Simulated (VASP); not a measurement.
# MoPt3 (Pm-3m) in VASP: notebook, part 2 of 2

VASP 6.6.1.

## 5. Single point, PBEsol

This run uses another cell than the first one, of 13.55 Å³/atom, 0.860 times its volume.

INCAR

```
SYSTEM = MoPt3
PREC = Accurate ; ENCUT = 520
EDIFF = 1E-6 ; ISMEAR = 0
SIGMA = 0.1 ; LREAL = .False.
LASPH = .True. ; NELM = 100
ALGO = Normal ; ISIF = 2
LWAVE = .False. ; LCHARG = .False.
GGA = PS ; NBANDS = 30
```

KPOINTS

```
regular mesh
0
Gamma
  10 10 10
  0 0 0
```

POSCAR

```
MoPt3
1.0
    3.7843992805      0.0000000000      0.0000000000
    0.0000000000      3.7843992805      0.0000000000
    0.0000000000      0.0000000000      3.7843992805
Mo Pt
1 3
Direct
    0.0000000000      0.0000000000      0.0000000000
    0.5000000000      0.5000000000      0.0000000000
    0.5000000000      0.0000000000      0.5000000000
    0.0000000000      0.5000000000      0.5000000000
```

Potentials or basis: VASP PAW PBE potentials, release 64 (Mo_sv, Pt).

On the command line:

```
> cat potpaw_PBE.64/Mo_sv/POTCAR potpaw_PBE.64/Pt/POTCAR > POTCAR
> mpirun -np 1 vasp_std > vasp.out
```

OUTCAR:

```text
SYSTEM = MoPt3
   PREC = Accurate
   ENCUT = 520
   EDIFF = 1E-6
   ISMEAR = 0
   LREAL = .False.
   LASPH = .True.
   NELM = 100
   ISIF = 2
   GGA = PS

 ion  position               nearest neighbor table
   1  0.000  0.000  0.000-   2 2.68   3 2.68   4 2.68   3 2.68   4 2.68   2 2.68   4 2.68   4 2.68
                             2 2.68   3 2.68   3 2.68   2 2.68
   2  0.500  0.500  0.000-   1 2.68   3 2.68   4 2.68   3 2.68   4 2.68   1 2.68   3 2.68   3 2.68
                             1 2.68   4 2.68   4 2.68   1 2.68
   3  0.500  0.000  0.500-   1 2.68   2 2.68   4 2.68   1 2.68   2 2.68   2 2.68   4 2.68   2 2.68
                             1 2.68   4 2.68   1 2.68   4 2.68
   4  0.000  0.500  0.500-   1 2.68   2 2.68   3 2.68   1 2.68   2 2.68   1 2.68   3 2.68   1 2.68
                             2 2.68   3 2.68   2 2.68   3 2.68

  LATTYP: Found a simple cubic cell.
 ALAT       =     3.7843992805

  Lattice vectors:

 A1 = (   3.7843992805,   0.0000000000,   0.0000000000)
 A2 = (   0.0000000000,   3.7843992805,   0.0000000000)
 A3 = (   0.0000000000,   0.0000000000,   3.7843992805)

Analysis of symmetry for initial positions (statically):
=====================================================================
 Subroutine PRICEL returns:
 Original cell was already a primitive cell.

 Routine SETGRP: Setting up the symmetry group for a
[... 170 lines left out ...]
  energy without entropy =      -32.54364109  energy(sigma->0) =      -32.55807890

 E-fermi :  14.2486     XC(G=0): -14.2937

 val. band max:       14.2437734405   @ k =   0.3000   0.0000   0.0000
 cond. band min:      14.2500291047   @ k =   0.4000   0.1000   0.0000
 fundamental gap:      0.0062556642
 Fermi energy:        14.2485955387

 k-point     1 :       0.0000    0.0000    0.0000
  band No.  band energies     occupation
      1     -47.1794      2.00000
      2     -21.3521      2.00000
      3     -21.3521      2.00000
      4     -21.3521      2.00000
      5       2.8542      2.00000
      6       5.6123      2.00000
[... 781 lines left out ...]
     29      21.9517      0.00000
     30      23.4364      0.00000

 [... further k-points ...]
[... 5 lines left out ...]
  --------------------------------------------------------------------------------------
  -------------------------------------------------------------------------------------
  Total       13.0433047     13.0433047     13.0433047     -0.0000000     -0.0000000     -0.0000000
  in kB      385.5736700    385.5736700    385.5736700     -0.0000000     -0.0000000     -0.0000000
  external PRESSURE =     385.5736700 kB  Pullay stress =       0.0000000 kB

 VOLUME and BASIS-vectors are now :
 -----------------------------------------------------------------------------
  energy-cutoff  :      520.00
  volume of cell :       54.20
      direct lattice vectors                 reciprocal lattice vectors
     3.784399281  0.000000000  0.000000000     0.264242731  0.000000000  0.000000000
     0.000000000  3.784399281  0.000000000     0.000000000  0.264242731  0.000000000
     0.000000000  0.000000000  3.784399281     0.000000000  0.000000000  0.264242731

 POSITION                                       TOTAL-FORCE (eV/Angst)
 -----------------------------------------------------------------------------------
      0.00000      0.00000      0.00000         0.000000      0.000000      0.000000
      1.89220      1.89220      0.00000         0.000000      0.000000      0.000000
      1.89220      0.00000      1.89220         0.000000      0.000000      0.000000
      0.00000      1.89220      1.89220         0.000000      0.000000      0.000000
 -----------------------------------------------------------------------------------
    total drift:                                0.000000      0.000000      0.000000

  FREE ENERGIE OF THE ION-ELECTRON SYSTEM (eV)
  ---------------------------------------------------
  free  energy   TOTEN  =       -32.5725167059 eV

  energy  without entropy=      -32.5436410946  energy(sigma->0) =      -32.55807890
```

OSZICAR:

```text
N       E                     dE             d eps       ncg     rms          rms(c)
DAV:   1     0.331560171918E+03    0.33156E+03   -0.23539E+04  3360   0.148E+03
DAV:   2    -0.251213658754E+02   -0.35668E+03   -0.34250E+03  3732   0.383E+02
DAV:   3    -0.347213560615E+02   -0.96000E+01   -0.94112E+01  3822   0.622E+01
DAV:   4    -0.347912583768E+02   -0.69902E-01   -0.69866E-01  3612   0.538E+00
DAV:   5    -0.347920388431E+02   -0.78047E-03   -0.78044E-03  3874   0.596E-01    0.352E+01
DAV:   6    -0.332067349509E+02    0.15853E+01   -0.63101E+00  3680   0.144E+01    0.189E+01
DAV:   7    -0.336106709663E+02   -0.40394E+00   -0.84881E+00  3416   0.144E+01    0.871E+00
DAV:   8    -0.325985756184E+02    0.10121E+01   -0.51670E+00  3442   0.119E+01    0.369E+00
DAV:   9    -0.325747969274E+02    0.23779E-01   -0.14552E-01  3542   0.217E+00    0.394E-01
DAV:  10    -0.325725513382E+02    0.22456E-02   -0.50325E-03  3794   0.404E-01    0.119E-01
DAV:  11    -0.325725196004E+02    0.31738E-04   -0.21258E-04  3734   0.868E-02    0.792E-02
DAV:  12    -0.325725157766E+02    0.38238E-05   -0.11642E-05  3774   0.227E-02    0.125E-02
DAV:  13    -0.325725167059E+02   -0.92934E-06   -0.11538E-06  2074   0.676E-03
   1 F= -.32572517E+02 E0= -.32558079E+02  d E =-.288756E-01
```

Wall time 83 s (1 thread of Intel Xeon Platinum 8259CL at 2.50GHz (Skylake/Cascade Lake), shared host); peak memory 0.21 GiB.

Results:

| Quantity | Value |
| --- | --- |
| Free energy | -32.5725 eV |
| Pressure | 38.6 GPa |
| Band gap on the k mesh | zero (band 22 reaches 15.81 eV, above the bottom of band 23 at 13.70 eV) |

Caveat: the PAW data sets were made with another functional, which shifts forces and pressure a little; spin-orbit coupling is left out, which moves the levels of the heavy elements.

## 6. Single point, PBEsol

This run uses another cell than the first one, of 14.50 Å³/atom, 0.920 times its volume.

INCAR

```
SYSTEM = MoPt3
ALGO = Normal ; EDIFF = 1E-6
ENCUT = 520 ; GGA = PS
ISIF = 2 ; ISMEAR = 0
LASPH = .True. ; LCHARG = .True.
LELF = .True. ; LREAL = .False.
LVHAR = .True. ; LWAVE = .False.
NBANDS = 30 ; NELM = 80
PREC = Accurate ; SIGMA = 0.1
```

KPOINTS

```
k-points
0
Gamma
  10 10 10
  0 0 0
```

POSCAR

```
MoPt3
1.0
    3.8704376583      0.0000000000      0.0000000000
    0.0000000000      3.8704376583      0.0000000000
    0.0000000000      0.0000000000      3.8704376583
Mo Pt
1 3
Direct
    0.0000000000      0.0000000000      0.0000000000
    0.5000000000      0.5000000000      0.0000000000
    0.5000000000      0.0000000000      0.5000000000
    0.0000000000      0.5000000000      0.5000000000
```

Potentials or basis: VASP PAW PBE potentials, release 64 (Mo_sv, Pt).

On the command line:

```
> cat potpaw_PBE.64/Mo_sv/POTCAR potpaw_PBE.64/Pt/POTCAR > POTCAR
> mpirun -np 1 vasp_std > vasp.out
```

OUTCAR:

```text
SYSTEM = MoPt3
   EDIFF = 1E-6
   ENCUT = 520
   GGA = PS
   ISIF = 2
   ISMEAR = 0
   LASPH = .True.
   LREAL = .False.
   NELM = 80
   PREC = Accurate

 ion  position               nearest neighbor table
   1  0.000  0.000  0.000-   2 2.74   3 2.74   4 2.74   3 2.74   4 2.74   2 2.74   4 2.74   4 2.74
                             2 2.74   3 2.74   3 2.74   2 2.74
   2  0.500  0.500  0.000-   1 2.74   3 2.74   4 2.74   3 2.74   4 2.74   1 2.74   3 2.74   3 2.74
                             1 2.74   4 2.74   4 2.74   1 2.74
[... 998 lines left out ...]
  --------------------------------------------------------------------------------------
  -------------------------------------------------------------------------------------
  Total        3.9468284      3.9468284      3.9468284      0.0000000     -0.0000000     -0.0000000
  in kB      109.0632919    109.0632919    109.0632919      0.0000000     -0.0000000     -0.0000000
  external PRESSURE =     109.0632919 kB  Pullay stress =       0.0000000 kB

 VOLUME and BASIS-vectors are now :
 -----------------------------------------------------------------------------
  energy-cutoff  :      520.00
  volume of cell :       57.98
      direct lattice vectors                 reciprocal lattice vectors
     3.870437658  0.000000000  0.000000000     0.258368714  0.000000000  0.000000000
     0.000000000  3.870437658  0.000000000     0.000000000  0.258368714  0.000000000
     0.000000000  0.000000000  3.870437658     0.000000000  0.000000000  0.258368714

 POSITION                                       TOTAL-FORCE (eV/Angst)
 -----------------------------------------------------------------------------------
      0.00000      0.00000      0.00000         0.000000      0.000000      0.000000
      1.93522      1.93522      0.00000         0.000000      0.000000      0.000000
      1.93522      0.00000      1.93522         0.000000      0.000000      0.000000
      0.00000      1.93522      1.93522         0.000000      0.000000      0.000000
 -----------------------------------------------------------------------------------
    total drift:                                0.000000      0.000000     -0.000000

  FREE ENERGIE OF THE ION-ELECTRON SYSTEM (eV)
  ---------------------------------------------------
  free  energy   TOTEN  =       -33.1389742288 eV

  energy  without entropy=      -33.1061093724  energy(sigma->0) =      -33.12254180
```

Wall time 1.7 min (1 thread of Intel Xeon Platinum 8259CL at 2.50GHz (Skylake/Cascade Lake), shared host); peak memory 0.22 GiB.

Results:

| Property | Result |
| --- | --- |
| Free energy | -33.1390 eV |
| Pressure | 10.9 GPa |
| Band gap on the k mesh | zero (band 22 reaches 14.27 eV, above the bottom of band 23 at 12.33 eV) |

Levels at points of the mesh, in eV from the Fermi level:
```tsv
k point	band 18	band 19	band 20	band 21	band 22	band 23	band 24	band 25	band 26	band 27
(0.00, 0.00, 0.00)	-0.04	-0.04	-0.04	1.39	1.39	1.63	1.63	1.63	2.41	2.41
(0.50, 0.00, 0.00)	-2.89	-2.87	-1.53	-0.94	-0.94	-0.10	-0.03	0.47	2.34	6.60
(0.50, 0.50, 0.00)	-3.36	-3.36	-2.59	-2.44	-0.36	-0.36	-0.32	1.50	1.50	3.71
(0.50, 0.50, 0.50)	-0.56	-0.56	-0.56	-0.55	-0.55	-0.55	1.14	1.14	1.14	1.60
```

Caveat: the PAW data sets were made with another functional, which shifts forces and pressure a little; spin-orbit coupling is left out, which moves the levels of the heavy elements.

## 7. The runs side by side

```tsv
spin	cell	k mesh	gap on the mesh (eV)	pressure (GPa)
collinear, ferromagnetic start	a = 3.980 Å, 4 atoms	4 × 4 × 4	none	-13.1
off	a = 4.205 Å, 4 atoms	10 × 10 × 10	none	-36.3
off	a = 3.694 Å, 4 atoms	10 × 10 × 10	none	79.0
off	a = 3.784 Å, 4 atoms	10 × 10 × 10	none	38.6
off	a = 3.870 Å, 4 atoms	10 × 10 × 10	none	10.9
```

Alike in all rows: task single point; level PBEsol; potentials or basis VASP PAW PBE potentials, release 64 (Mo_sv, Pt); cutoff (eV) 520; smearing gaussian 0.1 eV.

Caveats: some runs use coarse meshes; the PAW data sets were made with another functional, which shifts forces and pressure a little; spin-orbit coupling is left out, which moves the levels of the heavy elements.

Total energies depend on the potentials used, so only differences within one code and one set of settings carry meaning.
